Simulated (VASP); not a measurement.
# ZnSe (Stilleite) (R3m) in VASP: notebook

The runs below take ZnSe (Stilleite) through single point, with LDA.

Everything below comes from runs of VASP 6.6.1. Logs are shortened: lines on timing, memory, paths and dates and some standing lists are left out, and cuts for length are marked.

### Step 1. The cell of the first run

The structure is trigonal, space group R3m (No. 160). Conventional cell: a = 4.048 Å, b = 4.048 Å, c = 9.768 Å, α = 90.00°, β = 90.00°, γ = 120.00°. Around Zn (site symmetry 3m) lie 4 Se at 2.46 to 2.47 Å. Se (site symmetry 3m) is surrounded by 4 Zn at 2.46 to 2.47 Å.

### Step 2. Single point, LDA (biaxial strain +1%)

INCAR

```
  ALGO = Normal
  EDIFF = 1E-7
  ENCUT = 520
  GGA = CA
  ISIF = 2
  ISMEAR = 0
  LASPH = True
  LCHARG = False
  LREAL = False
  LUSENCCL = False
  LWAVE = False
  NBANDS = 16
  NELM = 100
  PREC = Accurate
  SIGMA = 0.01
```

KPOINTS

```
k-points
0
Gamma
  6 6 6
```

POSCAR

```
ZnSe
1.0
   -2.0238371913     -1.1684629488      3.2558834698
    2.0238371913     -1.1684629488      3.2558834698
    0.0000000000      2.3369258926      3.2558834716
Zn Se
1 1
Direct
    0.0007155745      0.0007155745      0.0007155745
    0.7492844255      0.7492844255      0.7492844255
```

Potentials or basis: VASP PAW LDA potentials, release 64 (Zn, Se).

Started as:

```
> cat potpaw_LDA.64/Zn/POTCAR potpaw_LDA.64/Se/POTCAR > POTCAR
> mpirun -np 1 vasp_std > vasp.out
```

OUTCAR:

```text
EDIFF = 1E-7
   ENCUT = 520
   GGA = CA
   ISIF = 2
   ISMEAR = 0
   LASPH = True
   LREAL = False
   NELM = 100
   PREC = Accurate

 ion  position               nearest neighbor table
   1  0.001  0.001  0.001-   2 2.46   2 2.47   2 2.47   2 2.47
   2  0.749  0.749  0.749-   1 2.46   1 2.47   1 2.47   1 2.47

  LATTYP: Found a trigonal (rhomboedric) cell.
 ALAT       =     4.0077424828
 COS(alpha) =     0.4899866734

  Lattice vectors:

 A1 = (  -2.0238371913,  -1.1684629488,   3.2558834698)
 A2 = (   2.0238371913,  -1.1684629488,   3.2558834698)
 A3 = (   0.0000000000,   2.3369258926,   3.2558834716)

Analysis of symmetry for initial positions (statically):
=====================================================================
 Subroutine PRICEL returns:
 Original cell was already a primitive cell.

 Routine SETGRP: Setting up the symmetry group for a
 trigonal (rhombohedral) supercell.

 Subroutine GETGRP returns: Found  6 space group operations
 (whereof  6 operations were pure point group operations)
 out of a pool of 12 trial point group operations.

The static configuration has the point symmetry C_3v.

Analysis of symmetry for dynamics (positions and initial velocities):
=====================================================================
 Subroutine PRICEL returns:
 Original cell was already a primitive cell.

 Routine SETGRP: Setting up the symmetry group for a
 trigonal (rhombohedral) supercell.

 Subroutine GETGRP returns: Found  6 space group operations
 (whereof  6 operations were pure point group operations)
 out of a pool of 12 trial point group operations.

The dynamic configuration has the point symmetry C_3v.

 Subroutine INISYM returns: Found  6 space group operations
 (whereof  6 operations are pure point group operations),
 and found     1 'primitive' translations

----------------------------------------------------------------------------------------

                                     Primitive cell

  volume of cell :      46.1967

  direct lattice vectors                    reciprocal lattice vectors
    -2.023837191 -1.168462949  3.255883470    -0.247055446 -0.142637528  0.102378766
     2.023837191 -1.168462949  3.255883470     0.247055446 -0.142637528  0.102378766
     0.000000000  2.336925893  3.255883472     0.000000000  0.285275057  0.102378767

  length of vectors
     4.007742483  4.007742483  4.007742483     0.303089541  0.303089541  0.303089541

  position of ions in fractional coordinates (direct lattice)
     0.000715574  0.000715574  0.000715574
     0.749284426  0.749284426  0.749284426

  ion indices of the primitive-cell ions
   primitive index   ion index
                 1           1
                 2           2

----------------------------------------------------------------------------------------

 KPOINTS: k-points

Automatic generation of k-mesh.
 Grid dimensions read from file:
 generate k-points for:    6    6    6

 Generating k-lattice:

  Cartesian coordinates                     Fractional coordinates (reciprocal lattice)
    -0.041175908 -0.023772921  0.017063128     0.166666667 -0.000000000  0.000000000
     0.041175908 -0.023772921  0.017063128    -0.000000000  0.166666667  0.000000000
     0.000000000  0.047545843  0.017063128     0.000000000  0.000000000  0.166666667

  Length of vectors
     0.050514923  0.050514923  0.050514923

  Shift w.r.t. Gamma in fractional coordinates (k-lattice)
     0.000000000  0.000000000  0.000000000

 Subroutine IBZKPT returns following result:
 ===========================================

 Found     32 irreducible k-points:

 Following reciprocal coordinates:
            Coordinates               Weight
  0.000000  0.000000  0.000000      1.000000
  0.166667  0.000000  0.000000      6.000000
  0.333333  0.000000  0.000000      6.000000
  0.500000  0.000000  0.000000      3.000000
  0.166667  0.166667  0.000000      6.000000
  0.333333  0.166667  0.000000     12.000000
[... 16 lines left out ...]
  0.500000  0.500000  0.166667      6.000000
 -0.333333  0.500000  0.166667     12.000000
 [... further k-points ...]
   k-points           NKPTS =     32   k-points in BZ     NKDIM =     32   number of bands    NBANDS=     16
   number of dos      NEDOS =    301   number of ions     NIONS =      2
   total plane-waves  NPLWV =  27000
   dimension x,y,z NGX =    30 NGY =   30 NGZ =   30
   dimension x,y,z NGXF=    60 NGYF=   60 NGZF=   60
   ions per type =               1   1
   NGX,Y,Z   is equivalent  to a cutoff of  12.44, 12.44, 12.44 a.u.
   NGXF,Y,Z  is equivalent  to a cutoff of  24.89, 24.89, 24.89 a.u.
 SYSTEM =  unknown system
   PREC   = accura    normal or accurate (medium, high low for compatibility)
   ISTART =      0    job   : 0-new  1-cont  2-samecut
   ICHARG =      2    charge: 1-file 2-atom 10-const
   ISPIN  =      1    spin polarized calculation?
   LNONCOLLINEAR =      F non collinear calculations
   LSORBIT =      F    spin-orbit coupling
   LASPH  =      T    aspherical Exc in radial PAW
   ENCUT  =  520.0 eV  38.22 Ry    6.18 a.u.   7.45  7.45  7.45*2*pi/ulx,y,z
   NELM   =    100;   NELMIN=  2; NELMDL= -5     # of ELM steps
   EDIFF  = 0.1E-06   stopping-criterion for ELM
   LREAL  =      F    real-space projection
   EDIFFG = 0.1E-05   stopping-criterion for IOM
   NSW    =      0    number of steps for IOM
   IBRION =     -1    ionic relax: 0-MD 1-quasi-New 2-CG
   NFREE  =      0    steps in history (QN), initial steepest desc. (CG)
   ISIF   =      2    stress and relaxation
   ISYM   =      2    0-nonsym 1-usesym 2-fastsym
   POTIM  = 0.5000    time-step for ionic-motion
   TEBEG  =    0.0;   TEEND  =   0.0 temperature during run
   PSTRESS=    0.0 pullay stress
   NELECT =      18.0000    total number of electrons
   NUPDOWN=      -1.0000    fix difference up-down
   EMIN   =  10.00;   EMAX   =-10.00  energy-range for DOS
   EFERMI =   0.00;   METHOD = LEGACY
   ISMEAR =     0;   SIGMA  =   0.01  broadening in eV -4-tet -1-fermi 0-gaus
   EFERMI_NEDOS =   21; number of points for ismear=-14 and -15
   IALGO  =     38    algorithm
   IMIX   =      4    mixing-type and parameters
     AMIX     =   0.40;   BMIX     =  1.00
     AMIX_MAG =   1.60;   BMIX_MAG =  1.00
  volume/ion in A,a.u.               =      23.10       155.88
  Fermi-wavevector in a.u.,A,eV,Ry     =   1.195718  2.259580 19.452817  1.429742
  Thomas-Fermi vector in A             =   2.331676
   LORBIT       =      0    0 simple, 1 ext, 2 COOP (PROOUT), +10 PAW based schemes
   GGA     = CA    functional components
   LHFCALC =     F    Hartree Fock is set to
   AEXX    =    0.0000 exact exchange contribution
   IVDW    =     0    specifies the selected vdW correction
   LEPSILON=     F    determine dielectric tensor
   LRPA    =     F    only Hartree local field effects (RPA)
 non-spin polarized calculation
 Gauss-broadening in eV      SIGMA  =   0.01
  energy-cutoff  :      520.00
  volume of cell :       46.20
 maximum number of plane-waves:      1262
 NGX is ok and might be reduce to    30
   NGX = 15   NGY = 15   NGZ = 15

 number of electron      18.0000013 magnetization

 Free energy of the ion-electron system (eV)
  ---------------------------------------------------
  ext. energy  EPLUGINS =         0.00000000
  ---------------------------------------------------
  free energy    TOTEN  =        -7.32778667 eV

  energy without entropy =       -7.32778667  energy(sigma->0) =       -7.32778667

 E-fermi :   1.4904     XC(G=0):  -9.6321

 val. band max:        1.4319187350   @ k =   0.0000   0.0000   0.0000
 cond. band min:       2.3859381477   @ k =   0.0000   0.0000   0.0000
 fundamental gap:      0.9540194127
 Fermi energy:         1.4903519093

 k-point     1 :       0.0000    0.0000    0.0000
  band No.  band energies     occupation
      1     -11.8131      2.00000
      2      -5.2466      2.00000
      3      -5.2466      2.00000
      4      -5.2432      2.00000
      5      -4.8999      2.00000
      6      -4.8999      2.00000
[... 8 lines left out ...]
     15      12.8226      0.00000
     16      12.8226      0.00000

 k-point     2 :       0.1667    0.0000    0.0000
  band No.  band energies     occupation
      1     -11.6443      2.00000
      2      -5.2284      2.00000
      3      -5.2212      2.00000
      4      -5.2184      2.00000
      5      -4.9020      2.00000
      6      -4.9011      2.00000
[... 8 lines left out ...]
     15      11.8274      0.00000
     16      12.1061      0.00000

 k-point     3 :       0.3333    0.0000    0.0000
  band No.  band energies     occupation
      1     -11.2665      2.00000
      2      -5.1785      2.00000
      3      -5.1782      2.00000
      4      -5.0734      2.00000
      5      -4.8955      2.00000
      6      -4.8924      2.00000
[... 8 lines left out ...]
     15      12.2350      0.00000
     16      12.4529      0.00000

 k-point     4 :       0.5000    0.0000    0.0000
  band No.  band energies     occupation
      1     -11.0517      2.00000
      2      -5.1636      2.00000
      3      -5.1624      2.00000
      4      -4.8851      2.00000
      5      -4.8814      2.00000
      6      -4.7486      2.00000
[... 8 lines left out ...]
     15      14.1981      0.00000
     16      14.4474      0.00000
[... 324 lines left out ...]
 k-point    22 :      -0.1667    0.3333    0.1667
  band No.  band energies     occupation
      1     -11.0029      2.00000
      2      -5.1543      2.00000
      3      -5.1136      2.00000
      4      -5.0153      2.00000
      5      -4.8841      2.00000
      6      -4.8340      2.00000
[... 8 lines left out ...]
     15      13.9792      0.00000
     16      15.4221      0.00000

 k-point    23 :       0.5000    0.5000    0.1667
  band No.  band energies     occupation
      1     -10.8480      2.00000
      2      -5.1741      2.00000
      3      -5.0444      2.00000
      4      -5.0164      2.00000
      5      -4.8658      2.00000
      6      -4.7430      2.00000
[... 8 lines left out ...]
     15      14.8610      0.00000
     16      15.5408      0.00000

 k-point    24 :      -0.3333    0.5000    0.1667
  band No.  band energies     occupation
      1     -10.7795      2.00000
      2      -5.1471      2.00000
      3      -5.0443      2.00000
      4      -4.9731      2.00000
      5      -4.8858      2.00000
      6      -4.6365      2.00000
[... 8 lines left out ...]
     15      14.9881      0.00000
     16      15.3282      0.00000

 [... further k-points ...]
[... 5 lines left out ...]
  --------------------------------------------------------------------------------------
  -------------------------------------------------------------------------------------
  Total       -1.2378785     -1.2378785     -0.8919815     -0.0000000     -0.0000000      0.0000000
  in kB      -42.9316880    -42.9316880    -30.9354060     -0.0000000     -0.0000000      0.0000000
  external PRESSURE =     -38.9329273 kB  Pullay stress =       0.0000000 kB

 VOLUME and BASIS-vectors are now :
 -----------------------------------------------------------------------------
  energy-cutoff  :      520.00
  volume of cell :       46.20
      direct lattice vectors                 reciprocal lattice vectors
    -2.023837191 -1.168462949  3.255883470    -0.247055446 -0.142637528  0.102378766
     2.023837191 -1.168462949  3.255883470     0.247055446 -0.142637528  0.102378766
     0.000000000  2.336925893  3.255883472     0.000000000  0.285275057  0.102378767

 POSITION                                       TOTAL-FORCE (eV/Angst)
 -----------------------------------------------------------------------------------
      0.00000     -0.00000      0.00699         0.000000     -0.000000      0.001334
      0.00000     -0.00000      7.31875         0.000000      0.000000     -0.001334
 -----------------------------------------------------------------------------------
    total drift:                               -0.000000     -0.000000     -0.000444

  FREE ENERGIE OF THE ION-ELECTRON SYSTEM (eV)
  ---------------------------------------------------
  free  energy   TOTEN  =        -7.3277866691 eV

  energy  without entropy=       -7.3277866691  energy(sigma->0) =       -7.32778667
```

It took 37 s on 1 × NVIDIA H100 80GB with 1 thread of AMD EPYC 7R13 (Zen 3), shared host; peak memory 1.2 GiB.

What came out:

```yaml
Free_energy: -7.3278 eV
Pressure: -3.9 GPa
Band_gap_on_the_k_mesh: 0.95 eV, direct
```

### Step 3. Single point, LDA (biaxial strain +2%)

INCAR

```
PREC = Accurate
ENCUT = 520
EDIFF = 1E-6
ISMEAR = 0
SIGMA = 0.01
LREAL = False
LASPH = True
NELM = 80
ALGO = Normal
ISIF = 2
LWAVE = False
LCHARG = False
NBANDS = 16
LUSENCCL = False
```

KPOINTS

```
regular mesh
0
Gamma
  6 6 6
```

POSCAR

```
ZnSe
1.0
   -2.0438751832     -1.1800318889      3.2402171991
    2.0438751832     -1.1800318889      3.2402171991
    0.0000000000      2.3600637728      3.2402172009
Zn Se
1 1
Direct
    0.0013617227      0.0013617227      0.0013617227
    0.7486382773      0.7486382773      0.7486382773
```

Potentials or basis: VASP PAW LDA potentials, release 64 (Zn, Se).

Started as:

```
> cat potpaw_LDA.64/Zn/POTCAR potpaw_LDA.64/Se/POTCAR > POTCAR
> mpirun -np 1 vasp_std > vasp.out
```

OUTCAR:

```text
PREC = Accurate
   ENCUT = 520
   EDIFF = 1E-6
   ISMEAR = 0
   LREAL = False
   LASPH = True
   NELM = 80
   ISIF = 2

 ion  position               nearest neighbor table
   1  0.001  0.001  0.001-   2 2.46   2 2.49   2 2.49   2 2.49
   2  0.749  0.749  0.749-   1 2.46   1 2.49   1 2.49   1 2.49

  LATTYP: Found a trigonal (rhomboedric) cell.
 ALAT       =     4.0086043108
 COS(alpha) =     0.4800610435

  Lattice vectors:

 A1 = (  -2.0438751832,  -1.1800318889,   3.2402171991)
 A2 = (   2.0438751832,  -1.1800318889,   3.2402171991)
 A3 = (   0.0000000000,   2.3600637728,   3.2402172009)

Analysis of symmetry for initial positions (statically):
=====================================================================
 Subroutine PRICEL returns:
 Original cell was already a primitive cell.

 Routine SETGRP: Setting up the symmetry group for a
 trigonal (rhombohedral) supercell.

 Subroutine GETGRP returns: Found  6 space group operations
 (whereof  6 operations were pure point group operations)
 out of a pool of 12 trial point group operations.

The static configuration has the point symmetry C_3v.

Analysis of symmetry for dynamics (positions and initial velocities):
[... 161 lines left out ...]
 E-fermi :   1.4484     XC(G=0):  -9.5670

 val. band max:        1.3438805874   @ k =   0.0000   0.0000   0.0000
 cond. band min:       2.1955094894   @ k =   0.0000   0.0000   0.0000
 fundamental gap:      0.8516289020
 Fermi energy:         1.4483836769

 k-point     1 :       0.0000    0.0000    0.0000
  band No.  band energies     occupation
      1     -11.8476      2.00000
      2      -5.3232      2.00000
      3      -5.3232      2.00000
      4      -5.3183      2.00000
      5      -4.9893      2.00000
      6      -4.9893      2.00000
[... 433 lines left out ...]
      3      -5.1283      2.00000
      4      -5.0587      2.00000
      5      -4.9753      2.00000
      6      -4.7363      2.00000
[... 8 lines left out ...]
     15      14.7151      0.00000
     16      15.1276      0.00000

 [... further k-points ...]

------------------------ aborting loop because EDIFF is reached ----------------------------------------

  FORCE on cell =-STRESS in cart. coord.  units (eV):
  Direction    XX          YY          ZZ          XY          YZ          ZX
  --------------------------------------------------------------------------------------
  -------------------------------------------------------------------------------------
  Total       -1.5844909     -1.5844909     -0.9110636     -0.0000000     -0.0000000      0.0000000
  in kB      -54.1410703    -54.1410703    -31.1304777     -0.0000000     -0.0000000      0.0000000
  external PRESSURE =     -46.4708728 kB  Pullay stress =       0.0000000 kB

 VOLUME and BASIS-vectors are now :
 -----------------------------------------------------------------------------
  energy-cutoff  :      520.00
  volume of cell :       46.89
      direct lattice vectors                 reciprocal lattice vectors
    -2.043875183 -1.180031889  3.240217199    -0.244633334 -0.141239121  0.102873762
     2.043875183 -1.180031889  3.240217199     0.244633334 -0.141239121  0.102873762
     0.000000000  2.360063773  3.240217201     0.000000000  0.282478242  0.102873762

 POSITION                                       TOTAL-FORCE (eV/Angst)
 -----------------------------------------------------------------------------------
      0.00000     -0.00000      0.01324         0.000000     -0.000000      0.003288
      0.00000     -0.00000      7.27725         0.000000      0.000000     -0.003288
 -----------------------------------------------------------------------------------
    total drift:                                0.000000      0.000000      0.000027

  FREE ENERGIE OF THE ION-ELECTRON SYSTEM (eV)
  ---------------------------------------------------
  free  energy   TOTEN  =        -7.3043752042 eV

  energy  without entropy=       -7.3043752042  energy(sigma->0) =       -7.30437520
```

stdout:

```text
Offloading initialized ...    1 GPUs detected
 POSCAR found type information on POSCAR ZnSe
 POSCAR found :  2 types and       2 ions
 scaLAPACK will be used selectively (only on CPU)
 LDA part: xc-table for (Slater(with rela. corr.)+CA(PZ))
 , standard interpolation
 POSCAR, INCAR and KPOINTS ok, starting setup
 FFT: planning ... GRIDC
 FFT: planning ... GRID_SOFT
 FFT: planning ... GRID
 WAVECAR not read
 entering main loop
```

Wall time 33 s (1 × NVIDIA H100 80GB with 1 thread of AMD EPYC 7R13 (Zen 3), shared host); peak memory 1.2 GiB.

What came out:

```yaml
Free_energy: -7.3044 eV
Pressure: -4.6 GPa
Largest_force: 0.003 eV/Å
Band_gap_on_the_k_mesh: 0.85 eV, direct
```

Forces in eV/Å, atoms in the order of the input:
```
Zn   0.000  0.000  0.003
Se   0.000  0.000 -0.003
```
